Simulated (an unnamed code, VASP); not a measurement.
**Cross-check of SF6 between VASP and the unnamed code**

Aim: how closely do two programs agree when they are given the same cell, functional and k mesh? The two relaxations start from unlike cells of this crystal (the structure described is the unnamed code's start), so only their ends are compared.

Main program and level: unnamed code; plane waves, with VASP 6.6.1 beside it; PBEsol.

### 1. The structure

Symmetry: Im-3m, No. 229, cubic system. The conventional cell has a = 6.279 Å, b = 6.279 Å, c = 6.279 Å, α = 90.00°, β = 90.00°, γ = 90.00°. Nearest to S lie 6 F at 1.58 Å. F has 1 S at 1.58 Å nearest. Farther neighbours and most contacts between anions are not listed.

As a file:

```cif
data_structure
_symmetry_space_group_name_H-M 'Im-3m'
_symmetry_Int_Tables_number 229
_cell_length_a 6.2786
_cell_length_b 6.2786
_cell_length_c 6.2786
_cell_angle_alpha 90.000
_cell_angle_beta 90.000
_cell_angle_gamma 90.000
_cell_volume 247.51
loop_
_atom_site_label
_atom_site_type_symbol
_atom_site_symmetry_multiplicity
_atom_site_Wyckoff_symbol
_atom_site_fract_x
_atom_site_fract_y
_atom_site_fract_z
_atom_site_occupancy
S1 S 2 a 0.00000 0.00000 0.00000 1
F1 F 12 e 0.00000 0.00000 0.74805 1
```

### 2. VASP: relaxation of cell and atoms, PBEsol, pair 1

The relaxed volume is the usual yardstick between codes: in a stiff, nearly cubic crystal its relative difference is about their pressure difference at one cell divided by the bulk modulus.

Lines of VASP's logs that name or quote its potential files are left out.

Input file INCAR:

```
SYSTEM = SF6
PREC = Accurate
ENCUT = 600
EDIFF = 1E-07
NELM = 120
ISMEAR = 0
SIGMA = 0.02
LREAL = .FALSE.
ALGO = Normal
GGA = PS
NBANDS = 31
LORBIT = 11
LWAVE = .FALSE.
LCHARG = .FALSE.
ISIF = 3
IBRION = 2
NSW = 80
EDIFFG = -0.005
LASPH = .TRUE.
GGA_COMPAT = .FALSE.
NELMIN = 4
EFERMI = MIDGAP
KPAR = 2
```

Input file POSCAR:

```
SF6
1.0
   -2.9579334371      2.9579334371      2.9579334371
    2.9579334371     -2.9579334371      2.9579334371
    2.9579334371      2.9579334371     -2.9579334371
S F
1 6
Direct
    0.0000000000      0.0000000000      0.0000000000
    0.7320734982      0.7320734982      0.0000000000
    0.2679265018      0.2679265018      0.0000000000
    0.0000000000      0.2679265018      0.2679265018
    0.0000000000      0.7320734982      0.7320734982
    0.7320734982      0.0000000000      0.7320734982
    0.2679265018      0.0000000000      0.2679265018
```

Input file KPOINTS:

```
Automatic mesh
0
Gamma
4 4 4
0 0 0
```

PAW data sets: S and F (PBE family, release 64).

On the command line:

```console
$ mpirun -np 2 vasp_std
```

Numbers of over 12 decimals in the logs are rounded to 6 here.

Log:

```text
[banner, memory and clock lines left out]
running    2 mpi-ranks, on    1 nodes
 distrk:  each k-point on    1 cores,    2 groups
 distr:  one band on    1 cores,    1 groups

 POSCAR found type information on POSCAR S F
 POSCAR found :  2 types and       7 ions
|                                                                             |
|               ----> ADVICE to this user running VASP <----                  |
|                                                                             |
|     You enforced a specific xc type in the INCAR file but a different       |
|     [... a line on the potential file left out ...]
|     I HOPE YOU KNOW WHAT YOU ARE DOING!                                     |
|                                                                             |

 LDA part: xc-table for (Slater+PW92), standard interpolation
 POSCAR, INCAR and KPOINTS ok, starting setup
 FFT: planning ... GRIDC
 FFT: planning ... GRID_SOFT
 FFT: planning ... GRID
 WAVECAR not read
 entering main loop
       N       E                     dE             d eps       ncg     rms          rms(c)
DAV:   1     0.385213330422E+03    0.38521E+03   -0.28878E+04   496   0.161E+03
DAV:   2    -0.121666253098E+02   -0.39738E+03   -0.38956E+03   673   0.382E+02
DAV:   3    -0.328660667951E+02   -0.20699E+02   -0.20623E+02   608   0.895E+01
DAV:   4    -0.330742772276E+02   -0.20821E+00   -0.20802E+00   559   0.101E+01
DAV:   5    -0.330766578037E+02   -0.23806E-02   -0.23782E-02   587   0.109E+00    0.364E+01
DAV:   6    -0.290058931106E+02    0.40708E+01   -0.98590E+00   573   0.226E+01    0.163E+01
DAV:   7    -0.289265823242E+02    0.79311E-01   -0.11650E+00   594   0.667E+00    0.847E+00
DAV:   8    -0.289130165728E+02    0.13566E-01   -0.68356E-02   580   0.206E+00    0.773E-01
DAV:   9    -0.289117277196E+02    0.12889E-02   -0.76426E-03   587   0.598E-01    0.531E-01
DAV:  10    -0.289117563038E+02   -0.28584E-04   -0.40699E-04   566   0.173E-01    0.127E-01
DAV:  11    -0.289117888516E+02   -0.32548E-04   -0.13497E-04   566   0.757E-02    0.326E-02
DAV:  12    -0.289117888080E+02    0.43563E-07   -0.26710E-06   580   0.151E-02    0.657E-03
DAV:  13    -0.289117901046E+02   -0.12966E-05   -0.19049E-06   545   0.925E-03    0.928E-03
DAV:  14    -0.289117899234E+02    0.18119E-06   -0.17995E-07   426   0.337E-03    0.150E-03
DAV:  15    -0.289117899096E+02    0.13835E-07   -0.57965E-08   353   0.162E-03
   1 F= -.28911790E+02 E0= -.28911790E+02  d E =-.289118E+02
[...]
2 F= -.28911771E+02 E0= -.28911771E+02  d E =0.186395E-04
[...]
3 F= -.28911804E+02 E0= -.28911804E+02  d E =-.143490E-04
[...]
4 F= -.28911815E+02 E0= -.28911815E+02  d E =-.105706E-04
 ZBRENT: can't locate minimum, use default step
 trial-energy change:   -0.000011  1 .order   -0.000010   -0.000010   -0.000010
 step:   3.5178(harm= 45.8275)  dis= 0.00077  next Energy=   -28.912072 (dE=-0.268E-03)
 bond charge predicted
       N       E                     dE             d eps       ncg     rms          rms(c)
DAV:   1    -0.289123582777E+02   -0.54340E-03   -0.24922E-02   496   0.118E+00    0.191E-01
DAV:   2    -0.289118901618E+02    0.46812E-03   -0.15782E-03   496   0.273E-01    0.595E-02
DAV:   3    -0.289118500370E+02    0.40125E-04   -0.87641E-05   517   0.652E-02    0.187E-02
DAV:   4    -0.289118449826E+02    0.50544E-05   -0.12365E-05   573   0.234E-02    0.771E-03
DAV:   5    -0.289118445504E+02    0.43222E-06   -0.55049E-07   481   0.522E-03    0.625E-03
DAV:   6    -0.289118440633E+02    0.48707E-06   -0.22336E-07   382   0.375E-03    0.184E-03
DAV:   7    -0.289118439105E+02    0.15281E-06   -0.54186E-08   248   0.190E-03    0.478E-04
DAV:   8    -0.289118439075E+02    0.29613E-08   -0.36970E-09   248   0.418E-04
   5 F= -.28911844E+02 E0= -.28911844E+02  d E =-.396489E-04
 curvature:  -3.09 expect dE=-0.230E-04 dE for cont linesearch -0.220E-04
 trial: gam=-0.14749 g(F)=  0.485E-05 g(S)=  0.262E-05 ort = 0.992E-05 (trialstep = 0.141E+01)
 search vector abs. value=  0.484E-05
 reached required accuracy - stopping structural energy minimisation
```

From OUTCAR (step 2):

```text
ion  position               nearest neighbor table
   1  0.000  0.000  0.000-   2 1.59   3 1.59   4 1.59   5 1.59   6 1.59   7 1.59
   2  0.732  0.732  0.000-   1 1.59
   3  0.268  0.268  0.000-   1 1.59
   4  0.000  0.268  0.268-   1 1.59
   5  0.000  0.732  0.732-   1 1.59
   6  0.732  0.000  0.732-   1 1.59
   7  0.268  0.000  0.268-   1 1.59

  LATTYP: Found a body centered cubic cell.
 ALAT       =     5.9158668742

 Subroutine GETGRP returns: Found 48 space group operations
 (whereof 48 operations were pure point group operations)

The static configuration has the point symmetry O_h .

 Found      8 irreducible k-points:

   k-points           NKPTS =      8   k-points in BZ     NKDIM =      8   number of bands    NBANDS=     31

   dimension x,y,z NGX =    42 NGY =   42 NGZ =   42
   dimension x,y,z NGXF=    84 NGYF=   84 NGZF=   84

   ENCUT  =  600.0 eV  44.10 Ry    6.64 a.u.  10.23 10.23 10.23*2*pi/ulx,y,z

   NELECT =      48.0000    total number of electrons

 k-points in reciprocal lattice and weights: Automatic mesh
   0.00000000  0.00000000  0.00000000       0.016
   0.25000000  0.00000000  0.00000000       0.188
   0.50000000  0.00000000  0.00000000       0.094
   0.25000000  0.25000000  0.00000000       0.375
   0.25000000  0.25000000  0.25000000       0.031
  -0.25000000  0.25000000  0.25000000       0.094
   0.50000000  0.50000000  0.25000000       0.188
   0.50000000  0.50000000  0.50000000       0.016

 average (electrostatic) potential at core
       1 -98.9280       2 -81.3745       3 -81.3745       4 -81.3745       5 -81.3745
       6 -81.3745       7 -81.3745

 E-fermi :  -1.1671

 k-point     1 :       0.0000    0.0000    0.0000
  band No.  band energies     occupation
    ...
     20      -5.3443      2.00000
     21      -5.3443      2.00000
     22      -4.2127      2.00000
     23      -4.2127      2.00000
     24      -4.2127      2.00000
     25       1.8786      0.00000
     26       6.2522      0.00000
     27       7.5472      0.00000
     28       7.5472      0.00000
     29       7.5472      0.00000
    ...

 k-point     2 :       0.2500    0.0000    0.0000
  band No.  band energies     occupation
    ...
     20      -5.3974      2.00000
     21      -5.3820      2.00000
     22      -4.2762      2.00000
     23      -4.2506      2.00000
     24      -4.2483      2.00000
     25       2.2823      0.00000
     26       6.5209      0.00000
     27       7.1942      0.00000
     28       7.4612      0.00000
     29       7.5711      0.00000
    ...

 k-point     3 :       0.5000    0.0000    0.0000
  band No.  band energies     occupation
    ...
     20      -5.3104      2.00000
     21      -5.2940      2.00000
     22      -4.3496      2.00000
     23      -4.2968      2.00000
     24      -4.2841      2.00000
     25       2.7109      0.00000
     26       6.5815      0.00000
     27       6.8556      0.00000
     28       7.5948      0.00000
     29       8.0941      0.00000
    ...

  Total        0.0112557      0.0112557      0.0112557     -0.0000000     -0.0000000      0.0000000
  in kB        0.1738826      0.1738826      0.1738826     -0.0000000     -0.0000000      0.0000000
  external PRESSURE =       0.1738826 kB  Pullay stress =       0.0000000 kB

  energy-cutoff  :      600.00
  volume of cell :      103.71
      direct lattice vectors                 reciprocal lattice vectors
    -2.959755215  2.959755215  2.959755215     0.000000000  0.168932889  0.168932889
     2.959755215 -2.959755215  2.959755215     0.168932889  0.000000000  0.168932889
     2.959755215  2.959755215 -2.959755215     0.168932889  0.168932889  0.000000000

 POSITION                                       TOTAL-FORCE (eV/Angst)
 -----------------------------------------------------------------------------------
     -0.00000      0.00000      0.00000        -0.000000      0.000000      0.000000
      0.00000      0.00000      4.33416         0.000000      0.000000      0.004091
      0.00000      0.00000      1.58536         0.000000      0.000000     -0.004091
      1.58536      0.00000      0.00000        -0.004091      0.000000      0.000000
      4.33416      0.00000      0.00000         0.004091      0.000000      0.000000
      0.00000      4.33416      0.00000         0.000000      0.004091      0.000000
      0.00000      1.58536      0.00000         0.000000     -0.004091      0.000000
 -----------------------------------------------------------------------------------
    total drift:                                0.000000      0.000000      0.000000

  FREE ENERGIE OF THE ION-ELECTRON SYSTEM (eV)
  ---------------------------------------------------
  free  energy   TOTEN  =       -28.9118439075 eV

  energy  without entropy=      -28.9118439075  energy(sigma->0) =      -28.91184391

 reached required accuracy - stopping structural energy minimisation

 total charge
# of ion       s       p       d       tot
------------------------------------------
    1        1.166   1.975   0.000   3.141
    2        1.752   4.353   0.000   6.105
    3        1.752   4.353   0.000   6.105
    4        1.752   4.353   0.000   6.105
    5        1.752   4.353   0.000   6.105
    6        1.752   4.353   0.000   6.105
    7        1.752   4.353   0.000   6.105
--------------------------------------------------
tot         11.679  28.095   0.000  39.773

[... 3 further parts left out ...]
```

The gap is read on the k-mesh alone, so it is an upper bound where the band edges lie off the mesh. The run keeps the 48 symmetry operations of its start, so it cannot find a distortion of lower symmetry.

[end of part 1 of 2]

[Lines on the potential files, build, host, timing and source positions are cut from VASP's logs without a mark.]

[Logs are printed without paths, hosts, clocks, repeated set-up lines and the standing remarks that a program may print on its own settings, such as how far it seeks lower states.]

[Hosts, paths, dates, database ids (printed as entryN), source tags and the programs' standing remarks are cut or masked in the printed files.]

[VASP runs that did not converge can be left out without a line of their own.]
